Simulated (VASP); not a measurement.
# SrPt5 (P6/mmm) in VASP: further runs

Runs on SrPt5. Level: r2SCAN. Tasks: single point.

Everything below comes from runs of VASP 6.6.1. Logs are shortened: lines on timing, memory, paths and dates and some standing lists are left out, and cuts for length are marked.

**1. The cell of the first run**

The structure is hexagonal, space group P6/mmm (No. 191). Conventional cell: a = 5.414 Å, b = 5.414 Å, c = 4.329 Å, α = 90.00°, β = 90.00°, γ = 120.00°. Within 4.1 Å of Sr (site symmetry 6/mmm) lie 18 Pt at 3.13 to 3.47 Å. Within 3.5 Å of Pt (site symmetry mmm) lie 8 Pt at 2.67 to 2.71 Å and 4 Sr at 3.47 Å. Within 3.5 Å of Pt (site symmetry -6m2) lie 9 Pt at 2.67 to 3.13 Å and 3 Sr at 3.13 Å.

**2. Single point, r2SCAN**

POSCAR reads:

```
SrPt5
1.0
    5.4138368211      0.0000000000      0.0000000000
   -2.7069184106      4.6885202190      0.0000000000
    0.0000000000      0.0000000000      4.3289589900
Sr Pt
1 5
Direct
    0.0000000000      0.0000000000      0.0000000000
    0.5000000000      0.0000000000      0.5000000000
    0.5000000000      0.5000000000      0.5000000000
    0.0000000000      0.5000000000      0.5000000000
    0.3333333333      0.6666666667      0.0000000000
    0.6666666667      0.3333333333      0.0000000000
```

INCAR.step1 reads:

```
ALGO = Normal
EDIFF = 1E-4
ENCUT = 520
GGA = PE
ISMEAR = -1
LASPH = T
LCHARG = F
LREAL = F
LWAVE = T
NBANDS = 39
NELM = 60
PREC = Accurate
SIGMA = 0.1
```

INCAR.step2 reads:

```
ALGO = Normal
EDIFF = 1E-6
ENCUT = 520
ISIF = 2
ISMEAR = -1
ISTART = 1
LASPH = T
LCHARG = T
LELF = T
LMIXTAU = T
LREAL = F
LVHAR = T
LWAVE = F
METAGGA = R2SCAN
NBANDS = 39
NELM = 60
PREC = Accurate
SIGMA = 0.1
```

KPOINTS reads:

```
k-points
0
Gamma
  7 7 8
```

Potentials or basis: VASP PAW PBE potentials, release 64 (Sr_sv, Pt).

Command:

```console
$ cat potpaw_PBE.64/Sr_sv/POTCAR potpaw_PBE.64/Pt/POTCAR > POTCAR
$ cp INCAR.step1 INCAR
$ mpirun -np 1 vasp_std > vasp.out
$ cp INCAR.step2 INCAR
$ mpirun -np 1 vasp_std > vasp.out
```

OUTCAR:

```text
EDIFF = 1E-6
   ENCUT = 520
   ISIF = 2
   ISMEAR = -1
   ISTART = 1
   LASPH = T
   LREAL = F
   METAGGA = R2SCAN
   NELM = 60
   PREC = Accurate

 ion  position               nearest neighbor table
   1  0.000  0.000  0.000-   5 3.13   6 3.13   6 3.13   5 3.13   6 3.13   5 3.13   3 3.47   3 3.47
                             3 3.47   3 3.47   2 3.47   2 3.47   2 3.47   2 3.47   4 3.47   4 3.47
   2  0.500  0.000  0.500-   5 2.67   6 2.67   5 2.67   6 2.67   4 2.71   4 2.71   3 2.71   3 2.71
                             1 3.47   1 3.47   1 3.47   1 3.47
   3  0.500  0.500  0.500-   5 2.67   6 2.67   5 2.67   6 2.67   4 2.71   4 2.71   2 2.71   2 2.71
                             1 3.47   1 3.47   1 3.47   1 3.47
   4  0.000  0.500  0.500-   5 2.67   6 2.67   5 2.67   6 2.67   2 2.71   2 2.71   3 2.71   3 2.71
                             1 3.47   1 3.47   1 3.47   1 3.47
   5  0.333  0.667  0.000-   4 2.67   4 2.67   2 2.67   2 2.67   3 2.67   3 2.67   6 3.13   6 3.13
                             1 3.13   1 3.13   1 3.13   6 3.13
   6  0.667  0.333  0.000-   4 2.67   4 2.67   2 2.67   2 2.67   3 2.67   3 2.67   5 3.13   5 3.13
                             1 3.13   1 3.13   1 3.13   5 3.13

  LATTYP: Found a hexagonal cell.
 ALAT       =     5.4138368211
 C/A-ratio  =     0.7996101717

  Lattice vectors:

 A1 = (   5.4138368211,   0.0000000000,   0.0000000000)
 A2 = (  -2.7069184106,   4.6885202190,   0.0000000000)
 A3 = (   0.0000000000,   0.0000000000,   4.3289589900)

Analysis of symmetry for initial positions (statically):
=====================================================================
 Subroutine PRICEL returns:
 Original cell was already a primitive cell.

 Routine SETGRP: Setting up the symmetry group for a
 hexagonal supercell.

 Subroutine GETGRP returns: Found 24 space group operations
 (whereof 24 operations were pure point group operations)
 out of a pool of 24 trial point group operations.

The static configuration has the point symmetry D_6h.

Analysis of symmetry for dynamics (positions and initial velocities):
=====================================================================
 Subroutine PRICEL returns:
 Original cell was already a primitive cell.

 Routine SETGRP: Setting up the symmetry group for a
 hexagonal supercell.

 Subroutine GETGRP returns: Found 24 space group operations
 (whereof 24 operations were pure point group operations)
 out of a pool of 24 trial point group operations.

The dynamic configuration has the point symmetry D_6h.

 Subroutine INISYM returns: Found 24 space group operations
 (whereof 24 operations are pure point group operations),
 and found     1 'primitive' translations
[... 107 lines left out ...]
   IBRION =     -1    ionic relax: 0-MD 1-quasi-New 2-CG
   NFREE  =      0    steps in history (QN), initial steepest desc. (CG)
   ISIF   =      2    stress and relaxation
   ISYM   =      2    0-nonsym 1-usesym 2-fastsym
   POTIM  = 0.5000    time-step for ionic-motion
   TEBEG  =    0.0;   TEEND  =   0.0 temperature during run
   PSTRESS=    0.0 pullay stress
   NELECT =      60.0000    total number of electrons
   NUPDOWN=      -1.0000    fix difference up-down
   EMIN   =  10.00;   EMAX   =-10.00  energy-range for DOS
   EFERMI =   0.00;   METHOD = LEGACY
   ISMEAR =    -1;   SIGMA  =   0.10  broadening in eV -4-tet -1-fermi 0-gaus
   EFERMI_NEDOS =   21; number of points for ismear=-14 and -15
   IALGO  =     38    algorithm
   IMIX   =      4    mixing-type and parameters
     AMIX     =   0.40;   BMIX     =  1.00
     AMIX_MAG =   1.60;   BMIX_MAG =  1.00
  volume/ion in A,a.u.               =      18.31       123.59
  Fermi-wavevector in a.u.,A,eV,Ry     =   1.338085  2.528614 24.360851  1.790472
  Thomas-Fermi vector in A             =   2.466583
   LORBIT       =      0    0 simple, 1 ext, 2 COOP (PROOUT), +10 PAW based schemes
   METAGGA = R2SCAN    functional components
   LHFCALC =     F    Hartree Fock is set to
   AEXX    =    0.0000 exact exchange contribution
   IVDW    =     0    specifies the selected vdW correction
   LEPSILON=     F    determine dielectric tensor
   LRPA    =     F    only Hartree local field effects (RPA)
 non-spin polarized calculation
  energy-cutoff  :      520.00
  volume of cell :      109.88
 maximum number of plane-waves:      2980
   NGX = 21   NGY = 21   NGZ = 17

 number of electron      59.9999994 magnetization

 Free energy of the ion-electron system (eV)
  ---------------------------------------------------
  ext. energy  EPLUGINS =         0.00000000
  ---------------------------------------------------
  free energy    TOTEN  =      -276.22856276 eV

  energy without entropy =     -276.09828029  energy(sigma->0) =     -276.16342153

 E-fermi :   8.0057     XC(G=0): -12.9433

 val. band max:        7.9851305919   @ k =   0.2857   0.1429   0.5000
 cond. band min:       8.0059915375   @ k =   0.1429   0.0000   0.1250
 fundamental gap:      0.0208609457
 Fermi energy:         8.0057415723

 k-point     1 :       0.0000    0.0000    0.0000
  band No.  band energies     occupation
      1     -27.6763      2.00000
      2      -9.1743      2.00000
      3      -9.1743      2.00000
      4      -9.1480      2.00000
      5      -1.5560      2.00000
      6       1.1734      2.00000
[... 997 lines left out ...]
     38      14.7101      0.00000
     39      14.9651      0.00000

 [... further k-points ...]

------------------------ aborting loop because EDIFF is reached ----------------------------------------

  FORCE on cell =-STRESS in cart. coord.  units (eV):
  Direction    XX          YY          ZZ          XY          YZ          ZX
  --------------------------------------------------------------------------------------
  -------------------------------------------------------------------------------------
  Total        2.7179619      2.7179619      3.6073336     -0.0000000     -0.0000000      0.0000000
  in kB       39.6304965     39.6304965     52.5983912     -0.0000000     -0.0000000      0.0000000
  external PRESSURE =      43.9531281 kB  Pullay stress =       0.0000000 kB

 VOLUME and BASIS-vectors are now :
 -----------------------------------------------------------------------------
  energy-cutoff  :      520.00
  volume of cell :      109.88
      direct lattice vectors                 reciprocal lattice vectors
     5.413836821  0.000000000  0.000000000     0.184711884  0.106643456  0.000000000
    -2.706918411  4.688520219  0.000000000     0.000000000  0.213286912  0.000000000
     0.000000000  0.000000000  4.328958990     0.000000000  0.000000000  0.231002419

 POSITION                                       TOTAL-FORCE (eV/Angst)
 -----------------------------------------------------------------------------------
      0.00000      0.00000      0.00000        -0.000000      0.000000      0.000000
      2.70692      0.00000      2.16448         0.000000      0.000000      0.000000
      1.35346      2.34426      2.16448        -0.000000      0.000000      0.000000
     -1.35346      2.34426      2.16448         0.000000      0.000000      0.000000
     -0.00000      3.12568      0.00000         0.000000     -0.000000      0.000000
      2.70692      1.56284      0.00000        -0.000000      0.000000     -0.000000
 -----------------------------------------------------------------------------------
    total drift:                               -0.000000     -0.000000     -0.000000

  FREE ENERGIE OF THE ION-ELECTRON SYSTEM (eV)
  ---------------------------------------------------
  free  energy   TOTEN  =      -276.2285627577 eV

  energy  without entropy=     -276.0982802949  energy(sigma->0) =     -276.16342153
```

Run time: 7.4 min. Hardware: 1 thread of Oxide Virtual Turin-like, shared host; peak memory 0.28 GiB.

Results:

| Property | Result |
| --- | --- |
| Free energy | -276.2286 eV |
| Pressure | 4.4 GPa |
| Band gap on the k mesh | zero (bands 30 and 31 overlap by 1.15 eV) |

Levels at points of the mesh, in eV from the Fermi level:
```csv
k point,band 26,band 27,band 28,band 29,band 30,band 31,band 32,band 33,band 34,band 35
"(0.00, 0.00, 0.00)",-0.97,-0.97,0.73,0.81,0.84,0.84,1.68,3.12,3.12,3.13
"(0.00, 0.00, 0.50)",-0.59,-0.56,-0.56,0.73,0.73,0.73,0.81,1.42,1.42,2.37
```

Caveat: the cell stands under pressure; the PAW data sets were made with another functional, which shifts forces and pressure a little; spin-orbit coupling is left out, which moves the levels of the heavy elements.

**3. Single point, r2SCAN**

This run uses another cell than the first one, of 18.69 Å³/atom.

POSCAR: that of step 2 with these lines changed.

```diff
@@ -2,5 +2,5 @@
 1.0
-    5.4138368211      0.0000000000      0.0000000000
-   -2.7069184106      4.6885202190      0.0000000000
-    0.0000000000      0.0000000000      4.3289589900
+    5.4504179092      0.0000000029      0.0000000000
+   -2.7252089571      4.7202003692      0.0000000000
+    0.0000000000      0.0000000000      4.3582096000
 Sr Pt
```

INCAR.step1 reads:

```
ALGO     = Normal         # electronic algorithm
EDIFF    = 1E-4           # SCF threshold, eV
ENCUT    = 520            # plane-wave cutoff, eV
GGA      = PE             # functional
ISMEAR   = -1             # smearing method
LASPH    = T              # aspherical terms in the spheres
LCHARG   = F              # write CHGCAR
LREAL    = F              # projectors in reciprocal space
LWAVE    = T              # write WAVECAR
NBANDS   = 39             # bands
NELM     = 80             # most SCF steps
PREC     = Accurate       # precision mode
SIGMA    = 0.1            # smearing width, eV
```

INCAR.step2 reads:

```
ALGO     = Normal         # electronic algorithm
EDIFF    = 1E-6           # SCF threshold, eV
ENCUT    = 520            # plane-wave cutoff, eV
ISIF     = 2              # what is computed and relaxed
ISMEAR   = -1             # smearing method
ISTART   = 1            
LASPH    = T              # aspherical terms in the spheres
LCHARG   = F              # write CHGCAR
LMIXTAU  = T            
LREAL    = F              # projectors in reciprocal space
LWAVE    = F              # write WAVECAR
METAGGA  = R2SCAN         # meta-GGA
NBANDS   = 39             # bands
NELM     = 80             # most SCF steps
PREC     = Accurate       # precision mode
SIGMA    = 0.1            # smearing width, eV
```

KPOINTS is that of step 2.

Potentials or basis: VASP PAW PBE potentials, release 64 (Sr_sv, Pt).

Command:

```console
$ cat potpaw_PBE.64/Sr_sv/POTCAR potpaw_PBE.64/Pt/POTCAR > POTCAR
$ cp INCAR.step1 INCAR
$ mpirun -np 1 vasp_std > vasp.out
$ cp INCAR.step2 INCAR
$ mpirun -np 1 vasp_std > vasp.out
```

Run time: 9.8 min. Hardware: 1 thread of Oxide Virtual Turin-like, shared host; peak memory 0.29 GiB.

The run converged. Its results:

| Item | Value |
| --- | --- |
| Free energy | -276.2634 eV |
| Pressure | 0.5 GPa |
| Band gap on the k mesh | zero (bands 30 and 31 overlap by 1.11 eV) |

Stress tensor (GPa, compression positive):
```
0.43 0.00 0.00
0.00 0.43 0.00
0.00 0.00 0.77
```

Levels at points of the mesh, in eV from the Fermi level:
```
           k point  band 27  band 28  band 29  band 30  band 31  band 32  band 33  band 34
(0.00, 0.00, 0.00)    -0.94     0.70     0.79     0.81     0.81     1.70     3.08     3.08
(0.00, 0.00, 0.50)    -0.55    -0.55     0.70     0.70     0.70     0.83     1.47     1.47
```

Caveat: the PAW data sets were made with another functional, which shifts forces and pressure a little; spin-orbit coupling is left out, which moves the levels of the heavy elements.

**4. Single point, r2SCAN**

This run uses another cell than the first one, of 19.06 Å³/atom.

POSCAR: that of step 3 with these lines changed.

```diff
@@ -2,5 +2,5 @@
 1.0
-    5.4504179092      0.0000000029      0.0000000000
-   -2.7252089571      4.7202003692      0.0000000000
-    0.0000000000      0.0000000000      4.3582096000
+    5.4865144489     -0.0000000029      0.0000000000
+   -2.7432572219      4.7514608924      0.0000000000
+    0.0000000000      0.0000000000      4.3870727500
 Sr Pt
```

INCAR.step1 reads:

```
SYSTEM = SrPt5
PREC = Accurate
ENCUT = 520
ISMEAR = -1
SIGMA = 0.1
LREAL = .FALSE.
LASPH = .TRUE.
NELM = 100
NBANDS = 39
GGA = PE
ALGO = Normal
EDIFF = 1E-4
LWAVE = .TRUE.
LCHARG = .FALSE.
```

INCAR.step2 reads:

```
SYSTEM = SrPt5
PREC = Accurate
ENCUT = 520
EDIFF = 1E-6
ISMEAR = -1
SIGMA = 0.1
LREAL = .FALSE.
LASPH = .TRUE.
NELM = 100
ALGO = Normal
ISIF = 2
LWAVE = .FALSE.
LCHARG = .TRUE.
METAGGA = R2SCAN
LMIXTAU = .TRUE.
LELF = .TRUE.
LVHAR = .TRUE.
NBANDS = 39
ISTART = 1
```

KPOINTS reads:

```
Automatic mesh
0
G
  7 7 8
  0 0 0
```

Potentials or basis: VASP PAW PBE potentials, release 64 (Sr_sv, Pt).

Command:

```console
$ cat potpaw_PBE.64/Sr_sv/POTCAR potpaw_PBE.64/Pt/POTCAR > POTCAR
$ cp INCAR.step1 INCAR
$ mpirun -np 1 vasp_std > vasp.out
$ cp INCAR.step2 INCAR
$ mpirun -np 1 vasp_std > vasp.out
```

OUTCAR:

```text
SYSTEM = SrPt5
   PREC = Accurate
   ENCUT = 520
   EDIFF = 1E-6
   ISMEAR = -1
   LREAL = .FALSE.
   LASPH = .TRUE.
   NELM = 100
   ISIF = 2
   METAGGA = R2SCAN
   ISTART = 1

 ion  position               nearest neighbor table
   1  0.000  0.000  0.000-   5 3.17   6 3.17   5 3.17   6 3.17   6 3.17   5 3.17   4 3.51   4 3.51
                             4 3.51   4 3.51   3 3.51   3 3.51   3 3.51   3 3.51   2 3.51   2 3.51
   2  0.500  0.000  0.500-   5 2.71   6 2.71   5 2.71   6 2.71   3 2.74   3 2.74   4 2.74   4 2.74
                             1 3.51   1 3.51   1 3.51   1 3.51
   3  0.500  0.500  0.500-   5 2.71   6 2.71   5 2.71   6 2.71   2 2.74   2 2.74   4 2.74   4 2.74
                             1 3.51   1 3.51   1 3.51   1 3.51
   4  0.000  0.500  0.500-   5 2.71   6 2.71   5 2.71   6 2.71   2 2.74   2 2.74   3 2.74   3 2.74
                             1 3.51   1 3.51   1 3.51   1 3.51
   5  0.333  0.667  0.000-   2 2.71   2 2.71   4 2.71   4 2.71   3 2.71   3 2.71   6 3.17   1 3.17
                             6 3.17   1 3.17   1 3.17   6 3.17
   6  0.667  0.333  0.000-   2 2.71   2 2.71   4 2.71   4 2.71   3 2.71   3 2.71   5 3.17   1 3.17
                             5 3.17   1 3.17   1 3.17   5 3.17

  LATTYP: Found a hexagonal cell.
 ALAT       =     5.4865144489
 C/A-ratio  =     0.7996101698
[... 197 lines left out ...]
  band No.  band energies     occupation
      1     -28.3093      2.00000
      2      -9.7711      2.00000
      3      -9.7711      2.00000
      4      -9.7700      2.00000
      5      -1.7122      2.00000
      6       0.9812      2.00000
[... 997 lines left out ...]
     38      14.0227      0.00000
     39      14.2501      0.00000

 [... further k-points ...]

------------------------ aborting loop because EDIFF is reached ----------------------------------------

  FORCE on cell =-STRESS in cart. coord.  units (eV):
  Direction    XX          YY          ZZ          XY          YZ          ZX
  --------------------------------------------------------------------------------------
  -------------------------------------------------------------------------------------
  Total       -1.9137632     -1.9137632     -2.2700155     -0.0000000     -0.0000000     -0.0000000
  in kB      -26.8102131    -26.8102131    -31.8010073     -0.0000000     -0.0000000     -0.0000000
  external PRESSURE =     -28.4738111 kB  Pullay stress =       0.0000000 kB

 VOLUME and BASIS-vectors are now :
 -----------------------------------------------------------------------------
  energy-cutoff  :      520.00
  volume of cell :      114.37
      direct lattice vectors                 reciprocal lattice vectors
     5.486514449 -0.000000003  0.000000000     0.182265081  0.105230793  0.000000000
    -2.743257222  4.751460892  0.000000000     0.000000000  0.210461587  0.000000000
     0.000000000  0.000000000  4.387072750     0.000000000  0.000000000  0.227942425

 POSITION                                       TOTAL-FORCE (eV/Angst)
 -----------------------------------------------------------------------------------
      0.00000      0.00000      0.00000        -0.000000      0.000000      0.000000
      2.74326     -0.00000      2.19354         0.000000      0.000000      0.000000
      1.37163      2.37573      2.19354        -0.000000      0.000000      0.000000
     -1.37163      2.37573      2.19354         0.000000      0.000000      0.000000
      0.00000      3.16764      0.00000        -0.000000      0.000000      0.000000
      2.74326      1.58382      0.00000         0.000000     -0.000000      0.000000
 -----------------------------------------------------------------------------------
    total drift:                               -0.000000     -0.000000      0.000000

  FREE ENERGIE OF THE ION-ELECTRON SYSTEM (eV)
  ---------------------------------------------------
  free  energy   TOTEN  =      -276.2477193355 eV

  energy  without entropy=     -276.1101108481  energy(sigma->0) =     -276.17891509
```

OUTCAR.step1:

```text
SYSTEM = SrPt5
   PREC = Accurate
   ENCUT = 520
   ISMEAR = -1
   LREAL = .FALSE.
   LASPH = .TRUE.
[... 1251 lines left out ...]
     -1.37163      2.37573      2.19354        -0.000000      0.000000      0.000000
      0.00000      3.16764      0.00000         0.000000      0.000000      0.000000
      2.74326      1.58382      0.00000        -0.000000     -0.000000      0.000000
 -----------------------------------------------------------------------------------
    total drift:                               -0.000000     -0.000000      0.000000

  FREE ENERGIE OF THE ION-ELECTRON SYSTEM (eV)
  ---------------------------------------------------
  free  energy   TOTEN  =       -35.3990192724 eV

  energy  without entropy=      -35.2536846314  energy(sigma->0) =      -35.32635195
```

Wall time 11 min (1 thread of Oxide Virtual Turin-like, shared host); peak memory 0.31 GiB.

Results:

| Item | Value |
| --- | --- |
| Free energy | -276.2477 eV |
| Pressure | -2.8 GPa |
| Band gap on the k mesh | zero (bands 30 and 31 overlap by 1.08 eV) |

Stress tensor (GPa, compression positive):
```
-2.68  0.00  0.00
 0.00 -2.68  0.00
 0.00  0.00 -3.18
```

Caveat: the PAW data sets were made with another functional, which shifts forces and pressure a little; spin-orbit coupling is left out, which moves the levels of the heavy elements.

**5. Summary**

| cell | gap on the mesh (eV) | pressure (GPa) |
| --- | --- | --- |
| a = 5.414, b = 5.414, c = 4.329 Å, angles 90.0, 90.0, 120.0°, 6 atoms | none | 4.4 |
| a = 5.450, b = 5.450, c = 4.358 Å, angles 90.0, 90.0, 120.0°, 6 atoms | none | 0.5 |
| a = 5.487, b = 5.487, c = 4.387 Å, angles 90.0, 90.0, 120.0°, 6 atoms | none | -2.8 |

Alike in all rows: task single point; level r2SCAN; potentials or basis VASP PAW PBE potentials, release 64 (Sr_sv, Pt); no spin polarisation; k mesh 7 × 7 × 8; cutoff (eV) 520; smearing fermi-dirac 0.1 eV.

Caveats: the PAW data sets were made with another functional, which shifts forces and pressure a little; spin-orbit coupling is left out, which moves the levels of the heavy elements; the cell stands under pressure (at least some runs).

Absolute energies hang on the potentials; compare differences alone.
